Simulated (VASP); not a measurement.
# SrZn2 (Imma) in VASP: single point with r2SCAN

Aim: the single point of SrZn2 with r2SCAN.

Everything below comes from runs of VASP 6.6.1. Logs are shortened: lines on timing, memory, paths and dates and some standing lists are left out, and cuts for length are marked.

## (1) The cell of the first run

Symmetry: Imma, No. 74, orthorhombic system. The conventional cell has a = 4.744 Å, b = 7.733 Å, c = 7.663 Å, α = 90.00°, β = 90.00°, γ = 90.00°. Within 4.2 Å of Sr (site symmetry mm2) lie 12 Zn at 3.21 to 3.52 Å and 4 Sr at 3.85 to 3.95 Å. Zn (site symmetry m) has 4 Zn at 2.72 to 2.81 Å and 6 Sr at 3.21 to 3.52 Å within 3.6 Å.

## (2) Single point, r2SCAN

Contents of POSCAR:

```
SrZn2
1.0
   -2.3718290629      3.8663210557      3.8317175983
    2.3718290629     -3.8663210557      3.8317175983
    2.3718290629      3.8663210557     -3.8317175983
Sr Zn
2 4
Direct
    0.3023037653      0.0523037653      0.2500000000
    0.6976962347      0.9476962347      0.7500000000
    0.2685821212      0.3366533997      0.9319287214
    0.9047246783      0.3366533997      0.5680712786
    0.7314178788      0.6633466003      0.0680712786
    0.0952753217      0.6633466003      0.4319287214
```

Contents of INCAR.step1:

```
SYSTEM = SrZn2
ALGO     = Normal         ! electronic algorithm
EDIFF    = 1E-4           ! SCF threshold, eV
ENCUT    = 520            ! plane-wave cutoff, eV
GGA      = PE             ! functional
ISMEAR   = -1             ! smearing method
LASPH    = .TRUE.         ! aspherical terms in the spheres
LCHARG   = .FALSE.        ! write CHGCAR
LREAL    = .FALSE.        ! projectors in reciprocal space
LWAVE    = .TRUE.         ! write WAVECAR
NBANDS   = 43             ! bands
NELM     = 60             ! most SCF steps
PREC     = Accurate       ! precision mode
SIGMA    = 0.1            ! smearing width, eV
```

Contents of INCAR.step2:

```
SYSTEM = SrZn2
ALGO     = Normal         ! electronic algorithm
EDIFF    = 1E-6           ! SCF threshold, eV
ENCUT    = 520            ! plane-wave cutoff, eV
ISIF     = 2              ! what is computed and relaxed
ISMEAR   = -1             ! smearing method
ISTART   = 1            
LASPH    = .TRUE.         ! aspherical terms in the spheres
LCHARG   = .FALSE.        ! write CHGCAR
LMIXTAU  = .TRUE.       
LREAL    = .FALSE.        ! projectors in reciprocal space
LWAVE    = .FALSE.        ! write WAVECAR
METAGGA  = R2SCAN         ! meta-GGA
NBANDS   = 43             ! bands
NELM     = 60             ! most SCF steps
PREC     = Accurate       ! precision mode
SIGMA    = 0.1            ! smearing width, eV
```

Contents of KPOINTS:

```
k-points
0
G
  6 6 6
  0 0 0
```

Potentials or basis: VASP PAW PBE potentials, release 64 (Sr_sv, Zn).

Started as:

```console
cat potpaw_PBE.64/Sr_sv/POTCAR potpaw_PBE.64/Zn/POTCAR > POTCAR
cp INCAR.step1 INCAR
mpirun -np 1 vasp_std > vasp.out
cp INCAR.step2 INCAR
mpirun -np 1 vasp_std > vasp.out
```

OUTCAR:

```text
SYSTEM = SrZn2
   EDIFF = 1E-6
   ENCUT = 520
   ISIF = 2
   ISMEAR = -1
   ISTART = 1
   LASPH = .TRUE.
   LREAL = .FALSE.
   METAGGA = R2SCAN
   NELM = 60
   PREC = Accurate

 ion  position               nearest neighbor table
   1  0.302  0.052  0.250-   3 3.21   4 3.21   4 3.21   3 3.21   3 3.29   4 3.29   6 3.30   5 3.30
                             5 3.52   5 3.52   6 3.52   6 3.52   2 3.85   2 3.85   2 3.95   2 3.95
   2  0.698  0.948  0.750-   5 3.21   6 3.21   6 3.21   5 3.21   5 3.29   6 3.29   4 3.30   3 3.30
                             3 3.52   3 3.52   4 3.52   4 3.52   1 3.85   1 3.85   1 3.95   1 3.95
   3  0.269  0.337  0.932-   5 2.72   6 2.72   6 2.72   4 2.81   1 3.21   1 3.21   1 3.29   2 3.30
                             2 3.52   2 3.52
   4  0.905  0.337  0.568-   6 2.72   5 2.72   5 2.72   3 2.81   1 3.21   1 3.21   1 3.29   2 3.30
                             2 3.52   2 3.52
   5  0.731  0.663  0.068-   3 2.72   4 2.72   4 2.72   6 2.81   2 3.21   2 3.21   2 3.29   1 3.30
                             1 3.52   1 3.52
   6  0.095  0.663  0.432-   4 2.72   3 2.72   3 2.72   5 2.81   2 3.21   2 3.21   2 3.29   1 3.30
                             1 3.52   1 3.52

  LATTYP: Found a body centered orthorhombic cell.
 ALAT       =     4.7436581258
 B/A-ratio  =     1.6155116986
 C/A-ratio  =     1.6301010542

  Lattice vectors:

 A1 = (   2.3718290629,  -3.8663210557,  -3.8317175983)
 A2 = (  -2.3718290629,  -3.8663210557,   3.8317175983)
 A3 = (  -2.3718290629,   3.8663210557,  -3.8317175983)

Analysis of symmetry for initial positions (statically):
=====================================================================
 Subroutine PRICEL returns:
 Original cell was already a primitive cell.

 Routine SETGRP: Setting up the symmetry group for a
 body centered orthorhombic supercell.

 Subroutine GETGRP returns: Found  8 space group operations
 (whereof  4 operations were pure point group operations)
 out of a pool of  8 trial point group operations.

The static configuration has the point symmetry C_2h.
 The point group associated with its full space group is D_2h.

Analysis of symmetry for dynamics (positions and initial velocities):
=====================================================================
 Subroutine PRICEL returns:
 Original cell was already a primitive cell.

 Routine SETGRP: Setting up the symmetry group for a
 body centered orthorhombic supercell.

 Subroutine GETGRP returns: Found  8 space group operations
 (whereof  4 operations were pure point group operations)
 out of a pool of  8 trial point group operations.

The dynamic configuration has the point symmetry C_2h.
 The point group associated with its full space group is D_2h.

 Subroutine INISYM returns: Found  8 space group operations
 (whereof  4 operations are pure point group operations),
 and found     1 'primitive' translations

----------------------------------------------------------------------------------------

                                     Primitive cell

  volume of cell :     140.5513

  direct lattice vectors                    reciprocal lattice vectors
    -2.371829063  3.866321056  3.831717598     0.000000000  0.129321904  0.130489784
     2.371829063 -3.866321056  3.831717598     0.210807772  0.000000000  0.130489784
     2.371829063  3.866321056 -3.831717598     0.210807772  0.129321904  0.000000000

  length of vectors
     5.937682322  5.937682322  5.937682322     0.183716462  0.247926401  0.247313711

  position of ions in fractional coordinates (direct lattice)
     0.302303765  0.052303765  0.250000000
     0.697696235  0.947696235  0.750000000
     0.268582121  0.336653400  0.931928721
     0.904724678  0.336653400  0.568071279
     0.731417879  0.663346600  0.068071279
     0.095275322  0.663346600  0.431928721

  ion indices of the primitive-cell ions
   primitive index   ion index
                 1           1
                 2           2
                 3           3
                 4           4
                 5           5
                 6           6

----------------------------------------------------------------------------------------

 KPOINTS: k-points

Automatic generation of k-mesh.
 Grid dimensions read from file:
 generate k-points for:    6    6    6

 Generating k-lattice:

  Cartesian coordinates                     Fractional coordinates (reciprocal lattice)
     0.000000000  0.021553651  0.021748297     0.166666667  0.000000000  0.000000000
     0.035134629  0.000000000  0.021748297     0.000000000  0.166666667  0.000000000
     0.035134629  0.021553651  0.000000000     0.000000000  0.000000000  0.166666667

  Length of vectors
     0.030619410  0.041321067  0.041218952

  Shift w.r.t. Gamma in fractional coordinates (k-lattice)
     0.000000000  0.000000000  0.000000000

 Subroutine IBZKPT returns following result:
 ===========================================

 Found     46 irreducible k-points:

 Following reciprocal coordinates:
            Coordinates               Weight
  0.000000  0.000000  0.000000      1.000000
  0.166667  0.000000  0.000000      4.000000
  0.333333 -0.000000  0.000000      4.000000
  0.500000 -0.000000  0.000000      2.000000
 -0.000000  0.166667  0.000000      4.000000
  0.166667  0.166667  0.000000      8.000000
[... 16 lines left out ...]
 -0.166667  0.166667  0.166667      2.000000
  0.166667  0.333333  0.166667      4.000000
 [... further k-points ...]
   k-points           NKPTS =     46   k-points in BZ     NKDIM =     46   number of bands    NBANDS=     43
   number of dos      NEDOS =    301   number of ions     NIONS =      6
   total plane-waves  NPLWV = 110592
   dimension x,y,z NGX =    48 NGY =   48 NGZ =   48
   dimension x,y,z NGXF=    96 NGYF=   96 NGZF=   96
   ions per type =               2   4
   NGX,Y,Z   is equivalent  to a cutoff of  13.44, 13.44, 13.44 a.u.
   NGXF,Y,Z  is equivalent  to a cutoff of  26.88, 26.88, 26.88 a.u.
 SYSTEM =  SrZn2
   PREC   = accura    normal or accurate (medium, high low for compatibility)
   ISTART =      1    job   : 0-new  1-cont  2-samecut
   ICHARG =      0    charge: 1-file 2-atom 10-const
   ISPIN  =      1    spin polarized calculation?
   LNONCOLLINEAR =      F non collinear calculations
   LSORBIT =      F    spin-orbit coupling
   LASPH  =      T    aspherical Exc in radial PAW
   ENCUT  =  520.0 eV  38.22 Ry    6.18 a.u.  11.04 11.04 11.04*2*pi/ulx,y,z
   NELM   =     60;   NELMIN=  2; NELMDL=  0     # of ELM steps
   EDIFF  = 0.1E-05   stopping-criterion for ELM
   LREAL  =      F    real-space projection
   EDIFFG = 0.1E-04   stopping-criterion for IOM
   NSW    =      0    number of steps for IOM
   IBRION =     -1    ionic relax: 0-MD 1-quasi-New 2-CG
   NFREE  =      0    steps in history (QN), initial steepest desc. (CG)
   ISIF   =      2    stress and relaxation
   ISYM   =      2    0-nonsym 1-usesym 2-fastsym
   POTIM  = 0.5000    time-step for ionic-motion
   TEBEG  =    0.0;   TEEND  =   0.0 temperature during run
   PSTRESS=    0.0 pullay stress
   NELECT =      68.0000    total number of electrons
   NUPDOWN=      -1.0000    fix difference up-down
   EMIN   =  10.00;   EMAX   =-10.00  energy-range for DOS
   EFERMI =   0.00;   METHOD = LEGACY
   ISMEAR =    -1;   SIGMA  =   0.10  broadening in eV -4-tet -1-fermi 0-gaus
   EFERMI_NEDOS =   21; number of points for ismear=-14 and -15
   IALGO  =     38    algorithm
   IMIX   =      4    mixing-type and parameters
     AMIX     =   0.40;   BMIX     =  1.00
     AMIX_MAG =   1.60;   BMIX_MAG =  1.00
  volume/ion in A,a.u.               =      23.43       158.08
  Fermi-wavevector in a.u.,A,eV,Ry     =   1.285187  2.428651 22.472807  1.651705
  Thomas-Fermi vector in A             =   2.417336
   LORBIT       =      0    0 simple, 1 ext, 2 COOP (PROOUT), +10 PAW based schemes
   METAGGA = R2SCAN    functional components
   LHFCALC =     F    Hartree Fock is set to
   AEXX    =    0.0000 exact exchange contribution
   IVDW    =     0    specifies the selected vdW correction
   LEPSILON=     F    determine dielectric tensor
   LRPA    =     F    only Hartree local field effects (RPA)
 non-spin polarized calculation
  energy-cutoff  :      520.00
  volume of cell :      140.55
 maximum number of plane-waves:      3812
 NGX is ok and might be reduce to    48
   NGX = 23   NGY = 23   NGZ = 23

 number of electron      67.9999994 magnetization

 Free energy of the ion-electron system (eV)
  ---------------------------------------------------
  ext. energy  EPLUGINS =         0.00000000
  ---------------------------------------------------
  free energy    TOTEN  =       -67.33283026 eV

  energy without entropy =      -67.21762317  energy(sigma->0) =      -67.27522671

 E-fermi :   2.3990     XC(G=0): -10.4849

 val. band max:        2.3371465846   @ k =   0.1667   0.1667   0.0000
 cond. band min:       2.4061105425   @ k =   0.3333   0.5000   0.0000
 fundamental gap:      0.0689639579
 Fermi energy:         2.3989660724

 k-point     1 :       0.0000    0.0000    0.0000
  band No.  band energies     occupation
      1     -34.5410      2.00000
      2     -34.5071      2.00000
      3     -16.0944      2.00000
      4     -16.0640      2.00000
      5     -15.9647      2.00000
      6     -15.9313      2.00000
[... 35 lines left out ...]
     42       6.5931      0.00000
     43       7.8803      0.00000

 k-point     2 :       0.1667    0.0000    0.0000
  band No.  band energies     occupation
      1     -34.5395      2.00000
      2     -34.5086      2.00000
      3     -16.0949      2.00000
      4     -16.0551      2.00000
      5     -15.9682      2.00000
      6     -15.9335      2.00000
[... 35 lines left out ...]
     42       6.5217      0.00000
     43       7.5285      0.00000

 k-point     3 :       0.3333   -0.0000    0.0000
  band No.  band energies     occupation
      1     -34.5357      2.00000
      2     -34.5122      2.00000
      3     -16.0957      2.00000
      4     -16.0320      2.00000
      5     -15.9742      2.00000
      6     -15.9404      2.00000
[... 35 lines left out ...]
     42       6.7281      0.00000
     43       6.9746      0.00000

 k-point     4 :       0.5000   -0.0000    0.0000
  band No.  band energies     occupation
      1     -34.5333      2.00000
      2     -34.5145      2.00000
      3     -16.0959      2.00000
      4     -16.0142      2.00000
      5     -15.9769      2.00000
      6     -15.9506      2.00000
[... 863 lines left out ...]
     42       7.0037      0.00000
     43       7.5670      0.00000

 k-point    23 :      -0.1667    0.1667    0.1667
  band No.  band energies     occupation
      1     -34.5349      2.00000
      2     -34.5109      2.00000
      3     -16.0819      2.00000
      4     -16.0705      2.00000
      5     -16.0410      2.00000
      6     -15.9346      2.00000
[... 35 lines left out ...]
     42       7.3397      0.00000
     43       7.6759      0.00000

 k-point    24 :       0.1667    0.3333    0.1667
  band No.  band energies     occupation
      1     -34.5261      2.00000
      2     -34.5190      2.00000
      3     -16.1014      2.00000
      4     -16.0792      2.00000
      5     -16.0226      2.00000
      6     -15.9203      2.00000
[... 35 lines left out ...]
     42       7.2193      0.00000
     43       7.3943      0.00000

 [... further k-points ...]

------------------------ aborting loop because EDIFF is reached ----------------------------------------

  FORCE on cell =-STRESS in cart. coord.  units (eV):
  Direction    XX          YY          ZZ          XY          YZ          ZX
  --------------------------------------------------------------------------------------
  -------------------------------------------------------------------------------------
  Total        0.1456746      0.0803476      0.1208113      0.0000000     -0.0000000      0.0000000
  in kB        1.6605790      0.9159011      1.3771563      0.0000000     -0.0000000      0.0000000
  external PRESSURE =       1.3178788 kB  Pullay stress =       0.0000000 kB

 VOLUME and BASIS-vectors are now :
 -----------------------------------------------------------------------------
  energy-cutoff  :      520.00
  volume of cell :      140.55
      direct lattice vectors                 reciprocal lattice vectors
    -2.371829063  3.866321056  3.831717598     0.000000000  0.129321904  0.130489784
     2.371829063 -3.866321056  3.831717598     0.210807772  0.000000000  0.130489784
     2.371829063  3.866321056 -3.831717598     0.210807772  0.129321904  0.000000000

 POSITION                                       TOTAL-FORCE (eV/Angst)
 -----------------------------------------------------------------------------------
      0.00000      1.93316      0.40083        -0.000000      0.000000      0.003017
      2.37183      1.93316      3.43089         0.000000     -0.000000     -0.003017
      2.37183      3.33995     -1.25180        -0.000000     -0.001127     -0.001348
      0.00000      4.39269      2.57992         0.000000      0.001127     -0.001348
      0.00000      0.52637      5.08351         0.000000      0.001127      0.001348
      2.37183     -0.52637      1.25180        -0.000000     -0.001127      0.001348
 -----------------------------------------------------------------------------------
    total drift:                                0.000000     -0.000000      0.000000

  FREE ENERGIE OF THE ION-ELECTRON SYSTEM (eV)
  ---------------------------------------------------
  free  energy   TOTEN  =       -67.3328302571 eV

  energy  without entropy=      -67.2176231697  energy(sigma->0) =      -67.27522671
```

Wall time 10 min (1 thread of Intel Xeon 6975P-C (Granite Rapids), shared host); peak memory 0.5 GiB.

What came out:

```yaml
Free_energy: -67.3328 eV
Pressure: 0.1 GPa
Largest_force: 0.003 eV/Å
Band_gap_on_the_k_mesh: zero (bands 34 and 35 overlap by 1.04 eV)
```

Forces in eV/Å, atoms in the order of the input:
```
Sr   0.000  0.000  0.003
Sr   0.000  0.000 -0.003
Zn   0.000 -0.001 -0.001
Zn   0.000  0.001 -0.001
Zn   0.000  0.001  0.001
Zn   0.000 -0.001  0.001
```

Levels at points of the mesh, in eV from the Fermi level:
```
           k point  band 31  band 32  band 33  band 34  band 35  band 36  band 37  band 38
(0.00, 0.00, 0.00)    -2.40    -1.16    -0.91    -0.29    -0.13     0.72     1.82     2.26
(0.50, 0.00, 0.00)    -1.71    -1.69    -0.64    -0.38     0.89     0.91     1.55     2.06
(0.00, 0.50, 0.00)    -4.28    -2.24    -0.92    -0.84     0.37     0.60     1.39     2.53
(0.50, 0.50, 0.00)    -3.01    -3.01    -0.93    -0.93     0.28     0.28     1.85     1.85
(0.50, 0.50, 0.50)    -4.50    -2.44    -0.36     0.48     2.45     2.46     2.79     2.80
```

Caveat: the PAW data sets were made with another functional, which shifts forces and pressure a little.

The gap in the log of VASP goes by the Fermi energy; the results here count the filled bands.